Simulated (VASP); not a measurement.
# LiNi2P2 (I4/mmm) in VASP: single point with r2SCAN

Aim: the single point of LiNi2P2 with r2SCAN.

Program: VASP 6.6.1. These are calculated values, not measurements. Logs are shortened: lines on timing, memory, paths and dates and some standing lists are left out, and cuts for length are marked.

## (1) The cell of the first run

It takes space group I4/mmm (No. 139, tetragonal). Conventional cell: a = 3.764 Å, b = 3.764 Å, c = 9.202 Å, α = 90.00°, β = 90.00°, γ = 90.00°. Li (site symmetry 4/mmm) has 10 P at 2.87 to 3.52 Å and 8 Ni at 2.97 Å and 4 Li at 3.76 Å within 3.8 Å. Ni (site symmetry -4m2) has 4 P at 2.24 Å and 4 Ni at 2.66 Å and 4 Li at 2.97 Å within 3.0 Å. P (site symmetry 4mm) has 1 P at 2.16 Å and 4 Ni at 2.24 Å and 4 Li at 2.87 Å within 2.9 Å.

## (2) Single point, r2SCAN, collinear spin, ferromagnetic start

File POSCAR:

```
LiNi2P2
1.0
   -1.8820000000      1.8820000000      4.6010000000
    1.8820000000     -1.8820000000      4.6010000000
    1.8820000000      1.8820000000     -4.6010000000
Li Ni P
1 2 2
Direct
    0.0000000000      0.0000000000      0.0000000000
    0.7500000000      0.2500000000      0.5000000000
    0.2500000000      0.7500000000      0.5000000000
    0.3828000000      0.3828000000      0.0000000000
    0.6172000000      0.6172000000      0.0000000000
```

File INCAR.step1:

```
SYSTEM = LiNi2P2
  PREC = Accurate
  ENCUT = 830
  ISMEAR = 0
  SIGMA = 0.1
  LREAL = .False.
  LASPH = .True.
  NELM = 200
  ISPIN = 2
  MAGMOM = 0 2 2 0 0
  LMAXMIX = 4
  NBANDS = 36
  GGA = PE
  ALGO = Normal
  EDIFF = 1E-5
  LWAVE = .True.
  LCHARG = .False.
  GGA_COMPAT = .False.
```

File INCAR.step2:

```
SYSTEM = LiNi2P2
  PREC = Accurate
  ENCUT = 830
  EDIFF = 1E-6
  ISMEAR = 0
  SIGMA = 0.1
  LREAL = .False.
  LASPH = .True.
  NELM = 200
  ALGO = Normal
  ISIF = 2
  LWAVE = .False.
  LCHARG = .False.
  ISPIN = 2
  MAGMOM = 0 2 2 0 0
  LORBIT = 11
  LMAXMIX = 4
  METAGGA = R2SCAN
  LMIXTAU = .True.
  NBANDS = 36
  ISTART = 1
  GGA_COMPAT = .False.
```

File KPOINTS:

```
regular mesh
0
Gamma
  6 6 6
  0 0 0
```

Potentials or basis: VASP PAW PBE potentials, release 64 (Li_sv, Ni_sv_GW, P).

Command:

```sh
$ cat potpaw_PBE.64/Li_sv/POTCAR potpaw_PBE.64/Ni_sv_GW/POTCAR potpaw_PBE.64/P/POTCAR > POTCAR
$ cp INCAR.step1 INCAR
$ mpirun -np 1 vasp_std > vasp.out
$ cp INCAR.step2 INCAR
$ mpirun -np 1 vasp_std > vasp.out
```

OUTCAR:

```text
SYSTEM = LiNi2P2
   PREC = Accurate
   ENCUT = 830
   EDIFF = 1E-6
   ISMEAR = 0
   LREAL = .False.
   LASPH = .True.
   NELM = 200
   ISIF = 2
   ISPIN = 2
   LORBIT = 11
   METAGGA = R2SCAN
   ISTART = 1

 ion  position               nearest neighbor table
   1  0.000  0.000  0.000-
   2  0.750  0.250  0.500-   4 2.24   5 2.24   4 2.24   5 2.24   3 2.66   3 2.66   3 2.66   3 2.66

   3  0.250  0.750  0.500-   4 2.24   5 2.24   4 2.24   5 2.24   2 2.66   2 2.66   2 2.66   2 2.66

   4  0.383  0.383  0.000-   5 2.16   3 2.24   2 2.24   3 2.24   2 2.24
   5  0.617  0.617  0.000-   4 2.16   2 2.24   3 2.24   2 2.24   3 2.24

  LATTYP: Found a body centered tetragonal cell.
 ALAT       =     3.7640000000
 C/A-ratio  =     2.4447396387

  Lattice vectors:

 A1 = (  -1.8820000000,   1.8820000000,   4.6010000000)
 A2 = (   1.8820000000,  -1.8820000000,   4.6010000000)
 A3 = (   1.8820000000,   1.8820000000,  -4.6010000000)

Analysis of symmetry for initial positions (statically):
=====================================================================
 Subroutine PRICEL returns:
 Original cell was already a primitive cell.

 Routine SETGRP: Setting up the symmetry group for a
 body centered tetragonal supercell.

 Subroutine GETGRP returns: Found 16 space group operations
 (whereof 16 operations were pure point group operations)
 out of a pool of 16 trial point group operations.

The static configuration has the point symmetry D_4h.

Analysis of symmetry for dynamics (positions and initial velocities):
=====================================================================
 Subroutine PRICEL returns:
 Original cell was already a primitive cell.

 Routine SETGRP: Setting up the symmetry group for a
 body centered tetragonal supercell.

 Subroutine GETGRP returns: Found 16 space group operations
 (whereof 16 operations were pure point group operations)
 out of a pool of 16 trial point group operations.

The dynamic configuration has the point symmetry D_4h.

Analysis of structural, dynamic, and magnetic symmetry:
=====================================================================
 Subroutine PRICEL returns:
 Original cell was already a primitive cell.

 Routine SETGRP: Setting up the symmetry group for a
 body centered tetragonal supercell.

 Subroutine GETGRP returns: Found 16 space group operations
 (whereof 16 operations were pure point group operations)
 out of a pool of 16 trial point group operations.

The overall configuration has the point symmetry D_4h.

 Subroutine INISYM returns: Found 16 space group operations
 (whereof 16 operations are pure point group operations),
 and found     1 'primitive' translations

----------------------------------------------------------------------------------------

                                     Primitive cell

  volume of cell :      65.1856

  direct lattice vectors                    reciprocal lattice vectors
    -1.882000000  1.882000000  4.601000000     0.000000000  0.265674814  0.108672028
     1.882000000 -1.882000000  4.601000000     0.265674814  0.000000000  0.108672028
     1.882000000  1.882000000 -4.601000000     0.265674814  0.265674814  0.000000000

  length of vectors
     5.315359724  5.315359724  5.315359724     0.287041315  0.287041315  0.375720925

  position of ions in fractional coordinates (direct lattice)
     0.000000000  0.000000000  0.000000000
     0.750000000  0.250000000  0.500000000
     0.250000000  0.750000000  0.500000000
     0.382800000  0.382800000  0.000000000
     0.617200000  0.617200000  0.000000000

  ion indices of the primitive-cell ions
   primitive index   ion index
                 1           1
                 2           2
                 3           3
                 4           4
                 5           5

----------------------------------------------------------------------------------------

 KPOINTS: regular mesh

Automatic generation of k-mesh.
 Grid dimensions read from file:
 generate k-points for:    6    6    6

 Generating k-lattice:

  Cartesian coordinates                     Fractional coordinates (reciprocal lattice)
     0.000000000  0.044279136  0.018112005     0.166666667 -0.000000000  0.000000000
     0.044279136  0.000000000  0.018112005    -0.000000000  0.166666667  0.000000000
     0.044279136  0.044279136  0.000000000     0.000000000  0.000000000  0.166666667

  Length of vectors
     0.047840219  0.047840219  0.062620154

  Shift w.r.t. Gamma in fractional coordinates (k-lattice)
     0.000000000  0.000000000  0.000000000

 Subroutine IBZKPT returns following result:
 ===========================================

 Found     30 irreducible k-points:

 Following reciprocal coordinates:
            Coordinates               Weight
  0.000000  0.000000  0.000000      1.000000
  0.166667 -0.000000  0.000000      8.000000
  0.333333 -0.000000  0.000000      8.000000
  0.500000  0.000000 -0.000000      4.000000
  0.166667  0.166667  0.000000      8.000000
  0.333333  0.166667  0.000000     16.000000
[... 16 lines left out ...]
 -0.333333 -0.333333  0.166667      8.000000
 -0.166667 -0.333333  0.166667      8.000000
 [... further k-points ...]
   k-points           NKPTS =     30   k-points in BZ     NKDIM =     30   number of bands    NBANDS=     36
   number of dos      NEDOS =    301   number of ions     NIONS =      5
   total plane-waves  NPLWV = 125000
   dimension x,y,z NGX =    50 NGY =   50 NGZ =   50
   dimension x,y,z NGXF=   100 NGYF=  100 NGZF=  100
   ions per type =               1   2   2
   NGX,Y,Z   is equivalent  to a cutoff of  15.64, 15.64, 15.64 a.u.
   NGXF,Y,Z  is equivalent  to a cutoff of  31.28, 31.28, 31.28 a.u.
 SYSTEM =  LiNi2P2
   PREC   = accura    normal or accurate (medium, high low for compatibility)
   ISTART =      1    job   : 0-new  1-cont  2-samecut
   ICHARG =      0    charge: 1-file 2-atom 10-const
   ISPIN  =      2    spin polarized calculation?
   LNONCOLLINEAR =      F non collinear calculations
   LSORBIT =      F    spin-orbit coupling
   LASPH  =      T    aspherical Exc in radial PAW
   ENCUT  =  830.0 eV  61.00 Ry    7.81 a.u.  12.49 12.49 12.49*2*pi/ulx,y,z
   NELM   =    200;   NELMIN=  2; NELMDL=  0     # of ELM steps
   EDIFF  = 0.1E-05   stopping-criterion for ELM
   LREAL  =      F    real-space projection
   EDIFFG = 0.1E-04   stopping-criterion for IOM
   NSW    =      0    number of steps for IOM
   IBRION =     -1    ionic relax: 0-MD 1-quasi-New 2-CG
   NFREE  =      0    steps in history (QN), initial steepest desc. (CG)
   ISIF   =      2    stress and relaxation
   ISYM   =      2    0-nonsym 1-usesym 2-fastsym
   POTIM  = 0.5000    time-step for ionic-motion
   TEBEG  =    0.0;   TEEND  =   0.0 temperature during run
   PSTRESS=    0.0 pullay stress
   NELECT =      49.0000    total number of electrons
   NUPDOWN=      -1.0000    fix difference up-down
   EMIN   =  10.00;   EMAX   =-10.00  energy-range for DOS
   EFERMI =   0.00;   METHOD = LEGACY
   ISMEAR =     0;   SIGMA  =   0.10  broadening in eV -4-tet -1-fermi 0-gaus
   EFERMI_NEDOS =   21; number of points for ismear=-14 and -15
   IALGO  =     38    algorithm
   IMIX   =      4    mixing-type and parameters
     AMIX     =   0.40;   BMIX     =  1.00
     AMIX_MAG =   1.60;   BMIX_MAG =  1.00
  volume/ion in A,a.u.               =      13.04        87.98
  Fermi-wavevector in a.u.,A,eV,Ry     =   1.488526  2.812906 30.146552  2.215709
  Thomas-Fermi vector in A             =   2.601549
   LORBIT       =     11    0 simple, 1 ext, 2 COOP (PROOUT), +10 PAW based schemes
   METAGGA = R2SCAN    functional components
   LHFCALC =     F    Hartree Fock is set to
   AEXX    =    0.0000 exact exchange contribution
   IVDW    =     0    specifies the selected vdW correction
   LEPSILON=     F    determine dielectric tensor
   LRPA    =     F    only Hartree local field effects (RPA)
 spin polarized calculation
 Gauss-broadening in eV      SIGMA  =   0.10
  energy-cutoff  :      830.00
  volume of cell :       65.19
 maximum number of plane-waves:      3559
 NGX is ok and might be reduce to    50
   NGX = 25   NGY = 25   NGZ = 25

 number of electron      48.9999992 magnetization       0.0013671

 number of electron      48.9999991 magnetization      -0.0002081

 Free energy of the ion-electron system (eV)
  ---------------------------------------------------
  ext. energy  EPLUGINS =         0.00000000
  ---------------------------------------------------
  free energy    TOTEN  =       -49.40973937 eV

  energy without entropy =      -49.39277683  energy(sigma->0) =      -49.40125810

 E-fermi :   7.2452     XC(G=0): -12.0396

 val. band max:        7.2434359240   @ k =   0.3333   0.3333   0.0000
 cond. band min:       7.2472769294   @ k =   0.3333  -0.0000   0.0000
 fundamental gap:      0.0038410053
 Fermi energy:         7.2452043548

 spin component 1

 k-point     1 :       0.0000    0.0000    0.0000
  band No.  band energies     occupation
      1     -99.9645      1.00000
      2     -99.9550      1.00000
      3     -58.9256      1.00000
      4     -58.9256      1.00000
      5     -58.8956      1.00000
      6     -58.8841      1.00000
[... 28 lines left out ...]
     35      17.7428      0.00000
     36      18.5193      0.00000

 k-point     2 :       0.1667   -0.0000    0.0000
  band No.  band energies     occupation
      1     -99.9639      1.00000
      2     -99.9556      1.00000
      3     -58.9222      1.00000
      4     -58.9220      1.00000
      5     -58.8948      1.00000
      6     -58.8849      1.00000
[... 28 lines left out ...]
     35      17.3976      0.00000
     36      18.3584      0.00000
[... 817 lines left out ...]
     35      17.5909      0.00000
     36      18.7608      0.00000

 k-point    24 :      -0.1667   -0.3333    0.1667
  band No.  band energies     occupation
      1     -99.9639      1.00000
      2     -99.9556      1.00000
      3     -58.9222      1.00000
      4     -58.9220      1.00000
      5     -58.8948      1.00000
      6     -58.8849      1.00000
[... 28 lines left out ...]
     35      17.4201      0.00000
     36      19.2816      0.00000

 [... further k-points ...]

 spin component 2

 k-point     1 :       0.0000    0.0000    0.0000
  band No.  band energies     occupation
      1     -99.9646      1.00000
      2     -99.9551      1.00000
      3     -58.9257      1.00000
      4     -58.9257      1.00000
      5     -58.8957      1.00000
      6     -58.8842      1.00000
[... 28 lines left out ...]
     35      17.7431      0.00000
     36      18.5195      0.00000

 k-point     2 :       0.1667   -0.0000    0.0000
  band No.  band energies     occupation
      1     -99.9640      1.00000
      2     -99.9558      1.00000
      3     -58.9223      1.00000
      4     -58.9221      1.00000
      5     -58.8949      1.00000
      6     -58.8850      1.00000
[... 28 lines left out ...]
     35      17.3970      0.00000
     36      18.3712      0.00000
[... 817 lines left out ...]
     35      17.5909      0.00000
     36      18.7615      0.00000

 k-point    24 :      -0.1667   -0.3333    0.1667
  band No.  band energies     occupation
      1     -99.9640      1.00000
      2     -99.9558      1.00000
      3     -58.9223      1.00000
      4     -58.9221      1.00000
      5     -58.8949      1.00000
      6     -58.8850      1.00000
[... 28 lines left out ...]
     35      17.4201      0.00000
     36      19.3194      0.00000

 [... further k-points ...]
[... 5 lines left out ...]
  --------------------------------------------------------------------------------------
  -------------------------------------------------------------------------------------
  Total       -1.5694695     -1.5694695     -1.4693174      0.0000000      0.0000000      0.0000000
  in kB      -38.5755386    -38.5755386    -36.1139283      0.0000000      0.0000000      0.0000000
  external PRESSURE =     -37.7550018 kB  Pullay stress =       0.0000000 kB

 VOLUME and BASIS-vectors are now :
 -----------------------------------------------------------------------------
  energy-cutoff  :      830.00
  volume of cell :       65.19
      direct lattice vectors                 reciprocal lattice vectors
    -1.882000000  1.882000000  4.601000000     0.000000000  0.265674814  0.108672028
     1.882000000 -1.882000000  4.601000000     0.265674814  0.000000000  0.108672028
     1.882000000  1.882000000 -4.601000000     0.265674814  0.265674814  0.000000000

 POSITION                                       TOTAL-FORCE (eV/Angst)
 -----------------------------------------------------------------------------------
      0.00000      0.00000      0.00000        -0.000000     -0.000000      0.000000
     -0.00000      1.88200      2.30050        -0.000000     -0.000000      0.000000
      1.88200     -0.00000      2.30050        -0.000000     -0.000000      0.000000
      0.00000      0.00000      3.52253        -0.000000     -0.000000     -0.367530
      0.00000      0.00000      5.67947         0.000000      0.000000      0.367530
 -----------------------------------------------------------------------------------
    total drift:                               -0.000000      0.000000      0.000000

  FREE ENERGIE OF THE ION-ELECTRON SYSTEM (eV)
  ---------------------------------------------------
  free  energy   TOTEN  =       -49.4097393652 eV

  energy  without entropy=      -49.3927768256  energy(sigma->0) =      -49.40125810

 total charge

# of ion       s       p       d       f       tot
--------------------------------------------------
    1        2.007   0.012   0.000   0.000   2.019
    2        2.213   6.344   7.912   0.005  16.474
    3        2.213   6.344   7.912   0.005  16.474
    4        1.002   1.484   0.000   0.000   2.485
    5        1.002   1.484   0.000   0.000   2.485
--------------------------------------------------
tot          8.436  15.668  15.824   0.010  39.938

 magnetization (x)

# of ion       s       p       d       f       tot
--------------------------------------------------
    1        0.000   0.000   0.000   0.000   0.000
    2       -0.000   0.000  -0.000   0.000  -0.000
    3       -0.000   0.000  -0.000   0.000  -0.000
    4       -0.000  -0.000   0.000   0.000  -0.000
    5       -0.000  -0.000   0.000   0.000  -0.000
--------------------------------------------------
tot         -0.000  -0.000  -0.000   0.000  -0.000
```

It took 16 min on 1 thread of Intel Xeon 6975P-C (Granite Rapids), shared host; peak memory 0.64 GiB.

What came out:

- Free energy: -49.4097 eV
- Pressure: -3.8 GPa
- Largest force: 0.368 eV/Å
- Net moment: 0.00 μB per cell
- Valence electrons inside the program's atomic spheres: Li 2.02; Ni 16.47; P 2.48

Forces in eV/Å, atoms in the order of the input:
```
Li   0.000  0.000  0.000
Ni   0.000  0.000  0.000
Ni   0.000  0.000  0.000
P    0.000  0.000 -0.368
P    0.000  0.000  0.368
```

Caveat: the cell stands under tension; the moments typed at the start vanished in this run; the PAW data sets were made with another functional, which shifts forces and pressure a little.
